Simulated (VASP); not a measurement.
# LaSb (Fm-3m) in VASP: single point with PBEsol

Aim: the single point of LaSb with PBEsol.

Program: VASP 6.6.1. These are calculated values, not measurements. Logs are shortened: lines on timing, memory, paths and dates and some standing lists are left out, and cuts for length are marked.

### 1 The cell of the first run

It takes space group Fm-3m (No. 225, cubic). The conventional cell has a = 6.490 Å, b = 6.490 Å, c = 6.490 Å, α = 90.00°, β = 90.00°, γ = 90.00°. Within 4.3 Å of La (site symmetry m-3m) lie 6 Sb at 3.25 Å. Within 4.3 Å of Sb (site symmetry m-3m) lie 6 La at 3.25 Å.

### 2 Single point, PBEsol

Contents of INCAR:

```
SYSTEM = LaSb
ALGO = Normal ; EDIFF = 1E-7
ENCUT = 520 ; GGA = PS
ISIF = 2 ; ISMEAR = 0
LASPH = .True. ; LCHARG = .True.
LELF = .True. ; LREAL = .False.
LVHAR = .True. ; LWAVE = .False.
NBANDS = 15 ; NELM = 80
PREC = Accurate ; SIGMA = 0.03
```

Contents of KPOINTS:

```
k-points
0
Gamma
  16 16 16
  0 0 0
```

Contents of POSCAR:

```
LaSb
1.0
    0.0000000000      3.2450000000      3.2450000000
    3.2450000000      0.0000000000      3.2450000000
    3.2450000000      3.2450000000      0.0000000000
La Sb
1 1
Direct
    0.0000000000      0.0000000000      0.0000000000
    0.5000000000      0.5000000000      0.5000000000
```

Potentials or basis: VASP PAW PBE potentials, release 64 (La, Sb).

On the command line:

```console
$ cat potpaw_PBE.64/La/POTCAR potpaw_PBE.64/Sb/POTCAR > POTCAR
$ mpirun -np 1 vasp_std > vasp.out
```

OUTCAR:

```text
SYSTEM = LaSb
   EDIFF = 1E-7
   ENCUT = 520
   GGA = PS
   ISIF = 2
   ISMEAR = 0
   LASPH = .True.
   LREAL = .False.
   NELM = 80
   PREC = Accurate

 ion  position               nearest neighbor table
   1  0.000  0.000  0.000-   2 3.25   2 3.25   2 3.25   2 3.25   2 3.25   2 3.25
   2  0.500  0.500  0.500-   1 3.25   1 3.25   1 3.25   1 3.25   1 3.25   1 3.25

  LATTYP: Found a face centered cubic cell.
 ALAT       =     6.4900000000

  Lattice vectors:

 A1 = (   0.0000000000,   3.2450000000,   3.2450000000)
 A2 = (   3.2450000000,   0.0000000000,   3.2450000000)
 A3 = (   3.2450000000,   3.2450000000,   0.0000000000)

Analysis of symmetry for initial positions (statically):
=====================================================================
 Subroutine PRICEL returns:
 Original cell was already a primitive cell.

 Routine SETGRP: Setting up the symmetry group for a
 face centered cubic supercell.

 Subroutine GETGRP returns: Found 48 space group operations
 (whereof 48 operations were pure point group operations)
 out of a pool of 48 trial point group operations.

The static configuration has the point symmetry O_h .

Analysis of symmetry for dynamics (positions and initial velocities):
=====================================================================
 Subroutine PRICEL returns:
 Original cell was already a primitive cell.

 Routine SETGRP: Setting up the symmetry group for a
 face centered cubic supercell.

 Subroutine GETGRP returns: Found 48 space group operations
 (whereof 48 operations were pure point group operations)
 out of a pool of 48 trial point group operations.

The dynamic configuration has the point symmetry O_h .

 Subroutine INISYM returns: Found 48 space group operations
 (whereof 48 operations are pure point group operations),
 and found     1 'primitive' translations

----------------------------------------------------------------------------------------

                                     Primitive cell

  volume of cell :      68.3399

  direct lattice vectors                    reciprocal lattice vectors
     0.000000000  3.245000000  3.245000000    -0.154083205  0.154083205  0.154083205
     3.245000000  0.000000000  3.245000000     0.154083205 -0.154083205  0.154083205
     3.245000000  3.245000000  0.000000000     0.154083205  0.154083205 -0.154083205

  length of vectors
     4.589123010  4.589123010  4.589123010     0.266879940  0.266879940  0.266879940

  position of ions in fractional coordinates (direct lattice)
     0.000000000  0.000000000  0.000000000
     0.500000000  0.500000000  0.500000000

  ion indices of the primitive-cell ions
[... 89 lines left out ...]
   EFERMI =   0.00;   METHOD = LEGACY
   ISMEAR =     0;   SIGMA  =   0.03  broadening in eV -4-tet -1-fermi 0-gaus
   EFERMI_NEDOS =   21; number of points for ismear=-14 and -15
   IALGO  =     38    algorithm
   IMIX   =      4    mixing-type and parameters
     AMIX     =   0.40;   BMIX     =  1.00
     AMIX_MAG =   1.60;   BMIX_MAG =  1.00
  volume/ion in A,a.u.               =      34.17       230.59
  Fermi-wavevector in a.u.,A,eV,Ry     =   1.008998  1.906729 13.851767  1.018076
  Thomas-Fermi vector in A             =   2.141899
   LORBIT       =      0    0 simple, 1 ext, 2 COOP (PROOUT), +10 PAW based schemes
   GGA     = PS    functional components
   LHFCALC =     F    Hartree Fock is set to
   AEXX    =    0.0000 exact exchange contribution
   IVDW    =     0    specifies the selected vdW correction
   LEPSILON=     F    determine dielectric tensor
   LRPA    =     F    only Hartree local field effects (RPA)
 non-spin polarized calculation
 Gauss-broadening in eV      SIGMA  =   0.03
  energy-cutoff  :      520.00
  volume of cell :       68.34
 maximum number of plane-waves:      1862
 NGX is ok and might be reduce to    36
   NGX = 17   NGY = 17   NGZ = 17

 number of electron      15.9999999 magnetization

 Free energy of the ion-electron system (eV)
  ---------------------------------------------------
  ext. energy  EPLUGINS =         0.00000000
  ---------------------------------------------------
  free energy    TOTEN  =       -12.40797237 eV

  energy without entropy =      -12.40780192  energy(sigma->0) =      -12.40788714

 E-fermi :   6.6008     XC(G=0):  -9.5324

 val. band max:        6.5991231008   @ k =   0.5000   0.4375   0.0000
 cond. band min:       6.6050302802   @ k =   0.3125   0.3125   0.0000
 fundamental gap:      0.0059071793
 Fermi energy:         6.6008301859

 k-point     1 :       0.0000    0.0000    0.0000
  band No.  band energies     occupation
      1     -25.9231      2.00000
      2      -9.5407      2.00000
      3      -9.5407      2.00000
      4      -9.5407      2.00000
      5      -2.3809      2.00000
      6       6.7999      0.00000
      7       6.7999      0.00000
      8       6.7999      0.00000
      9       7.8136      0.00000
     10       7.8136      0.00000
     11       7.8136      0.00000
     12       8.5359      0.00000
     13       8.5359      0.00000
     14       8.5933      0.00000
[... 401 lines left out ...]
      2      -9.5744      2.00000
      3      -9.5483      2.00000
      4      -9.5393      2.00000
      5      -2.2687      2.00000
      6       6.1690      2.00000
      7       6.3708      2.00000
      8       6.5671      1.88790
      9       7.8682      0.00000
     10       7.8750      0.00000
     11       8.0581      0.00000
     12       8.6280      0.00000
     13       8.6952      0.00000
     14       8.7385      0.00000
     15       8.9996      0.00000

 [... further k-points ...]

------------------------ aborting loop because EDIFF is reached ----------------------------------------

  FORCE on cell =-STRESS in cart. coord.  units (eV):
  Direction    XX          YY          ZZ          XY          YZ          ZX
  --------------------------------------------------------------------------------------
  -------------------------------------------------------------------------------------
  Total       -0.4149996     -0.4149996     -0.4149996      0.0000000      0.0000000     -0.0000000
  in kB       -9.7293573     -9.7293573     -9.7293573      0.0000000      0.0000000     -0.0000000
  external PRESSURE =      -9.7293573 kB  Pullay stress =       0.0000000 kB

 VOLUME and BASIS-vectors are now :
 -----------------------------------------------------------------------------
  energy-cutoff  :      520.00
  volume of cell :       68.34
      direct lattice vectors                 reciprocal lattice vectors
     0.000000000  3.245000000  3.245000000    -0.154083205  0.154083205  0.154083205
     3.245000000  0.000000000  3.245000000     0.154083205 -0.154083205  0.154083205
     3.245000000  3.245000000  0.000000000     0.154083205  0.154083205 -0.154083205

 POSITION                                       TOTAL-FORCE (eV/Angst)
 -----------------------------------------------------------------------------------
      0.00000      0.00000      0.00000        -0.000000      0.000000     -0.000000
      3.24500      3.24500      3.24500         0.000000     -0.000000      0.000000
 -----------------------------------------------------------------------------------
    total drift:                                0.000000      0.000000      0.000000

  FREE ENERGIE OF THE ION-ELECTRON SYSTEM (eV)
  ---------------------------------------------------
  free  energy   TOTEN  =       -12.4079723709 eV

  energy  without entropy=      -12.4078019159  energy(sigma->0) =      -12.40788714
```

OSZICAR:

```text
N       E                     dE             d eps       ncg     rms          rms(c)
DAV:   1     0.131626712883E+03    0.13163E+03   -0.54342E+03  4358   0.124E+03
DAV:   2     0.144765797972E+01   -0.13018E+03   -0.11965E+03  5616   0.187E+02
DAV:   3    -0.117353971860E+02   -0.13183E+02   -0.12827E+02  6210   0.992E+01
DAV:   4    -0.124736054198E+02   -0.73821E+00   -0.73605E+00  8073   0.182E+01
DAV:   5    -0.124964596985E+02   -0.22854E-01   -0.22846E-01  5460   0.290E+00    0.333E+00
DAV:   6    -0.124191421668E+02    0.77318E-01   -0.15751E-01  6627   0.187E+00    0.212E+00
DAV:   7    -0.124053755259E+02    0.13767E-01   -0.72276E-02  7356   0.158E+00    0.676E-01
DAV:   8    -0.124071845758E+02   -0.18090E-02   -0.16342E-02  7103   0.105E+00    0.140E-01
DAV:   9    -0.124075305321E+02   -0.34596E-03   -0.26453E-03  8256   0.419E-01    0.910E-02
DAV:  10    -0.124078406436E+02   -0.31011E-03   -0.86965E-04  6414   0.206E-01    0.392E-02
DAV:  11    -0.124079151808E+02   -0.74537E-04   -0.42457E-04  8517   0.144E-01    0.363E-02
DAV:  12    -0.124079484406E+02   -0.33260E-04   -0.63706E-05  5955   0.515E-02    0.246E-02
DAV:  13    -0.124079702215E+02   -0.21781E-04   -0.10519E-04  6994   0.626E-02    0.106E-02
DAV:  14    -0.124079723952E+02   -0.21737E-05   -0.21106E-05  7877   0.297E-02    0.319E-03
DAV:  15    -0.124079724288E+02   -0.33660E-07   -0.11773E-06  6765   0.603E-03    0.203E-03
DAV:  16    -0.124079723709E+02    0.57965E-07   -0.32374E-07  4860   0.336E-03
   1 F= -.12407972E+02 E0= -.12407887E+02  d E =-.170455E-03
```

stdout:

```text
POSCAR found type information on POSCAR LaSb
 POSCAR found :  2 types and       2 ions
 scaLAPACK will be used
 -----------------------------------------------------------------------------
|                                                                             |
|                                                                             |
|     You enforced a specific xc type in the INCAR file but a different       |
|     I HOPE YOU KNOW WHAT YOU ARE DOING!                                     |
|                                                                             |
 -----------------------------------------------------------------------------

 LDA part: xc-table for (Slater+PW92), standard interpolation
 POSCAR, INCAR and KPOINTS ok, starting setup
 FFT: planning ... GRIDC
 FFT: planning ... GRID_SOFT
 FFT: planning ... GRID
 WAVECAR not read
 entering main loop
```

It took 2.3 min on 1 thread of Intel Xeon Platinum 8375C at 2.90GHz (Ice Lake), shared host; peak memory 0.36 GiB.

What came out:

```yaml
Free_energy: -12.4080 eV
Pressure: -1.0 GPa
Band_gap_on_the_k_mesh: zero (bands 8 and 9 overlap by 0.50 eV)
```

Levels at points of the mesh, in eV from the Fermi level:
```tsv
k point	band 4	band 5	band 6	band 7	band 8	band 9	band 10	band 11	band 12	band 13
(0.00, 0.00, 0.00)	-16.14	-8.98	0.20	0.20	0.20	1.21	1.21	1.21	1.94	1.94
(0.50, 0.00, 0.00)	-16.16	-7.65	-3.29	-1.68	-1.68	1.85	2.11	2.11	2.31	2.31
(0.50, 0.50, 0.00)	-16.24	-8.40	-1.55	-0.33	-0.30	-0.30	2.18	2.21	2.26	2.26
```

Caveat: semilocal functionals underestimate gaps, and a narrow one can read as zero; the PAW data sets were made with another functional, which shifts forces and pressure a little; spin-orbit coupling is left out, which moves the levels of the heavy elements.
